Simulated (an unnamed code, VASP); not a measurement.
**Sn24O47 (V_O hop (2.9 A)): VASP beside the unnamed code**

Wanted: the spread between two codes on one cell, functional and k mesh. The cell is taken from a series of runs on this material, whose earlier steps may have relaxed, scaled, displaced or heated it; both programs get it as it stands.

Calculated with the unnamed code; plane waves, with VASP 6.6.1 beside it; PBEsol and r2SCAN.

**1. Starting point**

The cell holds 71 atoms: 24 Sn and 47 O. Its edges and angles: a = 9.537 Å, b = 9.537 Å, c = 9.637 Å, α = 90.0°, β = 90.0°, γ = 90.0°. It derives from SnO2 (SnO2 (P4_2/mnm)). Nearest the centre at fractional (0.375, 0.472, 0.417): O32 at 1.42 Å, Sn22 at 1.48 Å, O52 at 2.33 Å, Sn3 at 2.52 Å, O38 at 2.67 Å, Sn24 at 2.70 Å, O36 at 2.71 Å, O29 at 2.82 Å.

**2. The unnamed code: single point, PBEsol**

The unnamed code runs on its default PAW (the set named soft_2) files.

With cell and atoms fixed, the geometry can't cause a difference; cores, projectors, grids and the points listed under the comparison can.

Contents of input.yaml:

```yaml
crystal:
  lattice:
    - [9.53680188, 0.0, 0.0]
    - [0.0, 9.53680188, 0.0]
    - [0.0, 0.0, 9.63728464]
  atoms:
    - { symbol: Sn, position: [0.2519751, 0.25240996, 0.16853487] }
    - { symbol: Sn, position: [0.00070447, 0.00120456, -7.298e-05] }
    - { symbol: O, position: [0.09860815, 0.40715315, 0.16826254] }
    - { symbol: O, position: [0.4067451, 0.09907739, 0.16822361] }
    - { symbol: O, position: [0.15428793, 0.15476254, 0.0028027] }
    - { symbol: O, position: [0.34718508, 0.34767115, -0.00152795] }
    - { symbol: Sn, position: [0.25199208, 0.25250157, 0.49800253] }
    - { symbol: Sn, position: [-0.00094551, -0.00048144, 0.33317579] }
    - { symbol: O, position: [0.09863741, 0.40698492, 0.49817759] }
    - { symbol: O, position: [0.40645092, 0.09910855, 0.49818308] }
    - { symbol: O, position: [0.15226366, 0.15266987, 0.33326221] }
    - { symbol: O, position: [0.39897806, 0.59313651, 0.49890654] }
    - { symbol: Sn, position: [0.24891273, 0.24937144, 0.83330167] }
    - { symbol: Sn, position: [0.00076529, 0.00122467, 0.66660373] }
    - { symbol: O, position: [0.09587846, 0.40276091, 0.83331544] }
    - { symbol: O, position: [0.40228606, 0.09630842, 0.83329444] }
    - { symbol: O, position: [0.15426861, 0.15477427, 0.66378028] }
    - { symbol: O, position: [0.34704021, 0.34754548, 0.6682367] }
    - { symbol: Sn, position: [0.24851241, 0.75041262, 0.16657498] }
    - { symbol: Sn, position: [8.036e-05, 0.50070635, -0.00031727] }
    - { symbol: O, position: [0.09629084, 0.90316759, 0.16618113] }
    - { symbol: O, position: [0.39835139, 0.59241548, 0.16767026] }
    - { symbol: O, position: [0.15277206, 0.65401763, -0.00091304] }
    - { symbol: O, position: [0.34782978, 0.84654845, 0.00107549] }
    - { symbol: Sn, position: [0.24871907, 0.75058866, 0.499902] }
    - { symbol: Sn, position: [-0.00254293, 0.50207136, 0.33321175] }
    - { symbol: O, position: [0.09658079, 0.90350716, 0.50024564] }
    - { symbol: O, position: [0.15143778, 0.65454997, 0.33326294] }
    - { symbol: O, position: [0.34771825, 0.84566314, 0.33318355] }
    - { symbol: Sn, position: [0.25056063, 0.75140919, 0.83323] }
    - { symbol: Sn, position: [0.00022922, 0.50081324, 0.66681341] }
    - { symbol: O, position: [0.09885986, 0.90595098, 0.83329152] }
    - { symbol: O, position: [0.40335389, 0.59820346, 0.83317143] }
    - { symbol: O, position: [0.15283083, 0.65421215, 0.66718915] }
    - { symbol: O, position: [0.34740136, 0.84735767, 0.66561558] }
    - { symbol: Sn, position: [0.74992338, 0.24900889, 0.16657408] }
    - { symbol: Sn, position: [0.50026338, 0.0005216, -0.00034299] }
    - { symbol: O, position: [0.59191249, 0.39884049, 0.1676618] }
    - { symbol: O, position: [0.90269326, 0.09680072, 0.166183] }
    - { symbol: O, position: [0.65353302, 0.15326112, -0.00092289] }
    - { symbol: O, position: [0.84606579, 0.3483247, 0.0010616] }
    - { symbol: Sn, position: [0.75015018, 0.24916251, 0.49991256] }
    - { symbol: Sn, position: [0.50158311, -0.00205004, 0.33319997] }
    - { symbol: O, position: [0.59268397, 0.39940931, 0.49889957] }
    - { symbol: O, position: [0.90307133, 0.09704004, 0.50025386] }
    - { symbol: O, position: [0.6540785, 0.15192449, 0.3332834] }
    - { symbol: O, position: [0.84518727, 0.34820033, 0.33319901] }
    - { symbol: Sn, position: [0.75091247, 0.25107332, 0.83322849] }
    - { symbol: Sn, position: [0.50031909, 0.00070351, 0.66680819] }
    - { symbol: O, position: [0.59770066, 0.40385842, 0.83318127] }
    - { symbol: O, position: [0.90544343, 0.09936156, 0.8332806] }
    - { symbol: O, position: [0.65373077, 0.15330533, 0.66720233] }
    - { symbol: O, position: [0.846883, 0.34788971, 0.66561328] }
    - { symbol: Sn, position: [0.75069306, 0.75116154, 0.16572882] }
    - { symbol: Sn, position: [0.4994404, 0.49995535, -0.00075251] }
    - { symbol: O, position: [0.59732663, 0.90265456, 0.16600879] }
    - { symbol: O, position: [0.90217846, 0.5977608, 0.16602299] }
    - { symbol: O, position: [0.65234385, 0.65282454, 0.0006266] }
    - { symbol: O, position: [0.84716656, 0.84764093, -0.00110543] }
    - { symbol: Sn, position: [0.75060687, 0.75111314, 0.50073338] }
    - { symbol: Sn, position: [0.50203349, 0.50249906, 0.33335278] }
    - { symbol: O, position: [0.59721524, 0.90263378, 0.50043614] }
    - { symbol: O, position: [0.90214746, 0.59773494, 0.50043773] }
    - { symbol: O, position: [0.65305586, 0.65357248, 0.33314335] }
    - { symbol: O, position: [0.846467, 0.84698947, 0.3333204] }
    - { symbol: Sn, position: [0.74944728, 0.74988554, 0.8332037] }
    - { symbol: Sn, position: [0.499432, 0.49989984, 0.66721335] }
    - { symbol: O, position: [0.59652407, 0.90285139, 0.83319013] }
    - { symbol: O, position: [0.90243394, 0.59698351, 0.83323348] }
    - { symbol: O, position: [0.65232856, 0.65276234, 0.66578363] }
    - { symbol: O, position: [0.84715936, 0.8475958, 0.6676623] }
basis:
  ecutwfc: 420
  xc_grid: 2
hamiltonian:
  xc: pbesol
kpoints:
  mp_grid: { grid: [2, 2, 2], shift: [0.5, 0.5, 0.5] }
scf:
  occupations: { method: fixed }
  max_iter: 150
output:
  forces: true
  eigenvalues: true
checkpoint:
  write: "../q0.end.mesh.run"
  compress: false
  write_wavefunctions: false
  write_every: 100000
```

Run with:

```sh
dft run input.yaml --threads 4 --pin off --max-ram 14131MiB --backend cpu --events-out ev --progress --plain --runs-dir out
```

Numbers of over 12 decimals in the logs are rounded to 6 here.

The program printed:

```text
Engine: dft, aarch64-unknown-linux-gnu
Pseudopotentials: kind: paw
Pseudopotential: Sn, paw, valence charge 14, recommended cutoff 420 eV (normal), Sn.paw
Pseudopotential: O, paw, valence charge 6, recommended cutoff 420 eV (normal), O.paw
Functional definition: PBEsol
  exchange = pbesol_x
  correlation = pbesol_c
Crystal: 71 atoms, lattice volume = 876.517 Å³
Basis set: ecut = 420 eV, 17113 PW (Γ), exchange–correlation on 128×128×144 points (8 copies of the dense FFT grid, shifted against one another)
Bands: 380, of which v1, the nominal top of the filled ones, is band 309 counted from 1 (308 counted from 0)
Symmetry: 1 space group operations
Space group: P1 (ITA 1), of the structure as read, at distance tolerance 9.6e-5 Å
k-points: 4 of 8 (time reversal used)
Non-local potential: Sn, projectors of the file, l = 0: 2, l = 1: 2, l = 2: 2, l = 3: 2
Non-local potential: O, projectors of the file, l = 0: 2, l = 1: 2, l = 2: 1
PAW form: soft (Blöchl's): semilocal exchange-correlation on the pseudo side does not see the compensation charge
PAW frozen core: Sn, regenerated for the run's functional, and the local potential with it (the file was generated under x = pbe(κ = 0.804, μ = 0.219515), c = pbe(β = 0.066725))
PAW frozen core: O, regenerated for the run's functional, and the local potential with it (the file was generated under x = pbe(κ = 0.804, μ = 0.219515), c = pbe(β = 0.066725))
PAW one-centre angular grid: Sn, 590 points (default); XC on 64 Gauss nodes
PAW one-centre angular grid: O, 110 points (default); XC on 64 Gauss nodes
Initial density: superposition of atomic densities (neutral atoms: chi_scale 0, normalization atom), corrected by the library's trained network
Initial wavefunctions: pseudopotential atomic-orbital guess
Functional: x = pbesol(κ = 0.804, μ = 0.123457), c = pbesol(β = 0.046)
SCF iter   1: F=—  HF=-169155.105889 eV  |F-HF|=—  |Δ(HF+E_count)|=         —  Δρ=1.65e-2  dr2=2.03e0  ethr=1.77e-3  ⟨swp⟩=4.0  Hψ=5468  notcnv=0  defer=274
preconditioner: auto → Resta (q_TF=auto, 2.574 Å⁻¹)  ε∞=3.6  [insulator: Δε(μ)=1.381 eV  Ē_g=19.273 eV  n_scr=250 (ndim 8)  ℏωp=31.2 eV  f_vac=0.029  ε∞_Penn≈3.6]
SCF iter   2: F=—  HF=-169154.560947 eV  |F-HF|=—  |Δ(HF+E_count)|=   5.45e-1  Δρ=3.04e-3  dr2=3.74e-2  ethr=3.28e-4  ⟨swp⟩=2.0  Hψ=2242  notcnv=0  defer=276
SCF iter   3: F=—  HF=-169154.556152 eV  |F-HF|=—  |Δ(HF+E_count)|=   4.79e-3  Δρ=1.37e-3  dr2=9.73e-3  ethr=6.05e-6  ⟨swp⟩=2.0  Hψ=2485  notcnv=0  defer=188
automatic band count: iteration 3 solves 358 bands in place of 380: the levels show a gap, and the empty bands left out lie too high to hold charge; the band table lists the bands solved (type scf.n_extra_bands for more)
SCF iter   4: F=—  HF=-169154.556317 eV  |F-HF|=—  |Δ(HF+E_count)|=   1.64e-4  Δρ=5.53e-4  dr2=2.08e-3  ethr=1.57e-6  ⟨swp⟩=3.0  Hψ=2444  notcnv=0  defer=188
SCF iter   5: F=—  HF=-169154.556308 eV  |F-HF|=—  |Δ(HF+E_count)|=   9.03e-6  Δρ=2.29e-4  dr2=4.65e-4  ethr=3.37e-7  ⟨swp⟩=2.2  Hψ=1989  notcnv=0  defer=180
SCF iter   6: F=—  HF=-169154.556265 eV  |F-HF|=—  |Δ(HF+E_count)|=   4.31e-5  Δρ=4.93e-5  dr2=1.79e-5  ethr=7.52e-8  ⟨swp⟩=2.0  Hψ=1928  notcnv=0  defer=170
SCF iter   7: F=—  HF=-169154.557370 eV  |F-HF|=—  |Δ(HF+E_count)|=   1.11e-3  Δρ=3.17e-5  dr2=7.60e-6  ethr=2.90e-9  ⟨swp⟩=2.0  Hψ=2018  notcnv=0  defer=170
SCF iter   8: F=—  HF=-169154.557370 eV  |F-HF|=—  |Δ(HF+E_count)|=   9.28e-7  Δρ=6.15e-6  dr2=3.34e-7  ethr=1.23e-9  ⟨swp⟩=2.0  Hψ=1958  notcnv=0  defer=170
SCF iter   9: F=-169154.557370 eV  HF=-169154.557370 eV  |F-HF|=2.74e-8  |Δ(HF+E_count)|=   8.96e-8  Δρ=2.85e-6  dr2=6.73e-8  ethr=1.62e-11  ⟨swp⟩=12.5  Hψ=6519  notcnv=0
SCF 1 converged in 9 iterations: F = -169154.557370 eV  dr2 = 6.73e-8
  greatest PAW one-centre occupation: 0.996 electrons in one spin orbital (limit 2), on the Sn atom at site 53 (counted from 0), in its partial waves of l = 2
SCF converged after 9 iterations
Free energy (F): -169154.557370 eV
Harris-Foulkes:  -169154.557370 eV  (|F-HF|=2.74e-8)
Internal energy: -169154.557370 eV  (E = F + TS)
E sigma→0 (E₀):  -169154.557370 eV
Fermi energy:    10.031071 eV
--- Per-component energies (eV) ---
  E_band       = -1686.455308
  E_kinetic    = 12776.402620
  E_local      = -34895.359978  (includes V_loc(G=0)·N_el)
  E_nonlocal   = 1616.963604
  E_hartree    = 18035.378523
  E_xc         = -12453.734290
  E_vxc        = -6649.088599  (∫ρ·V_xc dr)
  E_paw        = -104994.309525  (= ΣΔE_a)
  E_vpaw       = -10606.266518  (= ΣTr[D̂ρ^β])
  E_aug_tail   = 0.116272  (compensation charges beyond the density's cutoff)
  E_ewald      = -49248.509282
  E_core_change = 8.494686  (= ΣΔE_core)
  E_smearing   = -0.000000  (= −TS)
  E_closure    = -0.000000  (closes the sum)
  Σ components = -169154.557370   (vs F -169154.557370, Δ=0.00e0)
--- Forces (eV/Å), atoms counted from 1 ---
[...]
k-point 2: bands = [... 305 lower, 8.4769, 8.5132, 8.8097, 10.0311, 11.3959, 11.9704, 12.1980, 12.8845, ... 45 higher]
  k-point 3: bands = [... 305 lower, 8.4769, 8.5133, 8.8097, 10.0311, 11.3959, 11.9704, 12.1982, 12.8845, ... 45 higher]
```

The job ended after 78 s (4 threads of Arm Neoverse V1, shared host; peak memory 5.4 GiB).

**3. VASP: single point, PBEsol**

The same cell, functional and mesh now go to VASP, with its own data sets.

Lines of VASP's logs that name or quote its potential files are left out.

Contents of INCAR:

```
SYSTEM = Sn24O47
PREC = Accurate
ENCUT = 520
EDIFF = 1E-06
NELM = 120
ISMEAR = 0
SIGMA = 0.01
LREAL = Auto
ALGO = Normal
GGA = PS
NBANDS = 360
LORBIT = 11
LWAVE = .FALSE.
LCHARG = .FALSE.
ISIF = 2
ISYM = 0
LASPH = .TRUE.
GGA_COMPAT = .FALSE.
EFERMI = MIDGAP
KPAR = 4
```

Contents of POSCAR:

```
Sn24O47
1.0
    9.5368018790      0.0000000000      0.0000000000
    0.0000000000      9.5368018790      0.0000000000
    0.0000000000      0.0000000000      9.6372846376
Sn O
24 47
Direct
    0.2519750996      0.2524099616      0.1685348734
    0.0007044716      0.0012045571      0.9999270196
    0.2519920784      0.2525015711      0.4980025278
    0.9990544853      0.9995185607      0.3331757868
    0.2489127310      0.2493714433      0.8333016736
    0.0007652937      0.0012246740      0.6666037252
    0.2485124139      0.7504126208      0.1665749794
    0.0000803623      0.5007063497      0.9996827330
    0.2487190705      0.7505886555      0.4999019974
    0.9974570743      0.5020713554      0.3332117456
    0.2505606315      0.7514091901      0.8332299953
    0.0002292153      0.5008132357      0.6668134066
    0.7499233791      0.2490088868      0.1665740801
    0.5002633759      0.0005216031      0.9996570141
    0.7501501846      0.2491625065      0.4999125593
    0.5015831108      0.9979499645      0.3331999693
    0.7509124669      0.2510733248      0.8332284941
    0.5003190930      0.0007035058      0.6668081926
    0.7506930629      0.7511615433      0.1657288172
    0.4994404045      0.4999553455      0.9992474874
    0.7506068724      0.7511131383      0.5007333759
    0.5020334871      0.5024990571      0.3333527793
    0.7494472789      0.7498855383      0.8332036958
    0.4994320040      0.4998998379      0.6672133536
    0.0986081526      0.4071531513      0.1682625421
    0.4067450991      0.0990773872      0.1682236067
    0.1542879311      0.1547625380      0.0028026992
    0.3471850784      0.3476711530      0.9984720493
    0.0986374138      0.4069849185      0.4981775935
    0.4064509180      0.0991085454      0.4981830828
    0.1522636645      0.1526698665      0.3332622098
    0.3989780617      0.5931365150      0.4989065411
    0.0958784586      0.4027609085      0.8333154363
    0.4022860632      0.0963084153      0.8332944352
    0.1542686074      0.1547742682      0.6637802776
    0.3470402110      0.3475454835      0.6682366961
    0.0962908379      0.9031675872      0.1661811270
    0.3983513868      0.5924154765      0.1676702588
    0.1527720626      0.6540176255      0.9990869611
    0.3478297768      0.8465484535      0.0010754876
    0.0965807925      0.9035071631      0.5002456374
    0.1514377831      0.6545499728      0.3332629391
    0.3477182520      0.8456631414      0.3331835544
    0.0988598558      0.9059509810      0.8332915221
    0.4033538922      0.5982034641      0.8331714347
    0.1528308342      0.6542121499      0.6671891507
    0.3474013644      0.8473576693      0.6656155816
    0.5919124857      0.3988404947      0.1676618034
    0.9026932629      0.0968007243      0.1661830015
    0.6535330239      0.1532611209      0.9990771131
    0.8460657860      0.3483246957      0.0010616008
    0.5926839745      0.3994093122      0.4988995737
    0.9030713312      0.0970400361      0.5002538602
    0.6540785014      0.1519244880      0.3332833977
    0.8451872713      0.3482003326      0.3331990135
    0.5977006605      0.4038584208      0.8331812673
    0.9054434328      0.0993615563      0.8332805999
    0.6537307687      0.1533053293      0.6672023349
    0.8468829968      0.3478897143      0.6656132780
    0.5973266289      0.9026545599      0.1660087891
    0.9021784570      0.5977607996      0.1660229937
    0.6523438481      0.6528245368      0.0006266035
    0.8471665631      0.8476409273      0.9988945705
    0.5972152390      0.9026337786      0.5004361449
    0.9021474604      0.5977349435      0.5004377346
    0.6530558590      0.6535724771      0.3331433500
    0.8464669989      0.8469894651      0.3333203958
    0.5965240705      0.9028513904      0.8331901259
    0.9024339374      0.5969835061      0.8332334826
    0.6523285606      0.6527623390      0.6657836282
    0.8471593556      0.8475958024      0.6676622998
```

Contents of KPOINTS:

```
Points of the shifted mesh
8
Reciprocal
 0.2500000000  0.2500000000  0.2500000000 1
 0.2500000000  0.2500000000  0.7500000000 1
 0.2500000000  0.7500000000  0.2500000000 1
 0.2500000000  0.7500000000  0.7500000000 1
 0.7500000000  0.2500000000  0.2500000000 1
 0.7500000000  0.2500000000  0.7500000000 1
 0.7500000000  0.7500000000  0.2500000000 1
 0.7500000000  0.7500000000  0.7500000000 1
```

PAW data sets: Sn_d and O (PBE family, release 64).

Run with:

```sh
mpirun -np 8 vasp_std
```

The program printed:

```text
[banner, memory and clock lines left out]
running    8 mpi-ranks, on    1 nodes
[...]
|                                                                             |
|           W    W    AA    RRRRR   N    N  II  N    N   GGGG   !!!           |
|           W    W   A  A   R    R  NN   N  II  NN   N  G    G  !!!           |
|           W    W  A    A  R    R  N N  N  II  N N  N  G       !!!           |
|           W WW W  AAAAAA  RRRRR   N  N N  II  N  N N  G  GGG   !            |
|           WW  WW  A    A  R   R   N   NN  II  N   NN  G    G                |
|           W    W  A    A  R    R  N    N  II  N    N   GGGG   !!!           |
|                                                                             |
|     For optimal performance we recommend to set                             |
|       NCORE = 2 up to number-of-cores-per-socket                            |
|     NCORE specifies how many cores store one orbital (NPAR=cpu/NCORE).      |
|     This setting can greatly improve the performance of VASP for DFT.       |
[...]
|                                                                             |
|     You enforced a specific xc type in the INCAR file but a different       |
|     [... a line on the potential file left out ...]
|     I HOPE YOU KNOW WHAT YOU ARE DOING!                                     |
|                                                                             |

 LDA part: xc-table for (Slater+PW92), standard interpolation
 POSCAR, INCAR and KPOINTS ok, starting setup
[...]
entering main loop
       N       E                     dE             d eps       ncg     rms          rms(c)
DAV:   1     0.138241737470E+05    0.13824E+05   -0.23172E+05  5760   0.273E+03
DAV:   2     0.298405989068E+04   -0.10840E+05   -0.10431E+05  5760   0.861E+02
DAV:   3    -0.101993340222E+03   -0.30861E+04   -0.29350E+04  6088   0.350E+02
DAV:   4    -0.510536953943E+03   -0.40854E+03   -0.39924E+03  6672   0.134E+02
[...]
DAV:  14    -0.466934835091E+03    0.80957E-06   -0.65257E-05  8456   0.296E-02    0.124E-02
DAV:  15    -0.466934831890E+03    0.32004E-05   -0.21182E-05  8248   0.186E-02    0.726E-03
DAV:  16    -0.466934831320E+03    0.57036E-06   -0.89643E-06  5544   0.991E-03
   1 F= -.46693483E+03 E0= -.46693483E+03  d E =0.000000E+00
```

From OUTCAR (step 3):

```text
 POSITION                                       TOTAL-FORCE (eV/Angst)
 -----------------------------------------------------------------------------------
      2.40304      2.40718      1.62422         0.048336      0.053850      0.031396
      0.00672      0.01149      9.63658         0.002078      0.008978     -0.007940
      2.40320      2.40806      4.79939         0.036304      0.033209     -0.033468
      9.52778      9.53221      3.21091        -0.000074     -0.001545      0.019000
      2.37383      2.37821      8.03077        -0.004880      0.000879      0.007612
      0.00730      0.01168      6.42425         0.003492      0.010824     -0.007726
      2.37001      7.15654      1.60533         0.016229     -0.026271      0.000354
      0.00077      4.77514      9.63423        -0.001429     -0.009537      0.010283
      2.37198      7.15822      4.81770        -0.003822     -0.000147     -0.007108
      9.51255      4.78816      3.21126         0.008671      0.004273      0.005570
      2.38955      7.16604      8.03007         0.005531     -0.003073      0.003228
      0.00219      4.77616      6.42627        -0.001173     -0.018745     -0.016566
      7.15187      2.37475      1.60532        -0.024149      0.015646      0.003565
      4.77091      0.00497      9.63398        -0.005314     -0.003946      0.008398
[...]
-----------------------------------------------------------------------------------
    total drift:                                0.013785     -0.048542      0.019618

  FREE ENERGIE OF THE ION-ELECTRON SYSTEM (eV)
  ---------------------------------------------------
  free  energy   TOTEN  =      -466.9348313200 eV

  energy  without entropy=     -466.9348313200  energy(sigma->0) =     -466.93483132
```

The run ends at a pressure of 1.27 GPa, with forces up to 0.089 eV/Å.

**4. Comparison**

Known differences besides the potentials themselves: fixed occupations in the unnamed code, narrow Gaussian smearing in VASP; the cutoff is 420 eV in the unnamed code and 520 eV in VASP (PREC = Accurate, projectors in real space); the unnamed code makes its cores anew for this functional, VASP keeps those of its PBE data sets. Total energies have different zeros and are not compared.

Both answers:

```csv
quantity,unnamed code,VASP,difference
gap on the k mesh (eV),1.291,1.294,-0.003
```

The largest component of a force difference here is 36 meV/Å. A gap on the mesh is an upper bound, since the band edges may lie between its points.

(Continued in part 2 of 2.)

[Lines on the potential files, build, host, timing and source positions are cut from VASP's logs without a mark.]

[Logs are printed without paths, hosts, clocks, repeated set-up lines and the standing remarks that a program may print on its own settings, such as how far it seeks lower states.]

[Hosts, paths, dates, database ids (printed as entryN), source tags and the programs' standing remarks are cut or masked in the printed files.]

[VASP runs that did not converge can be left out without a line of their own.]
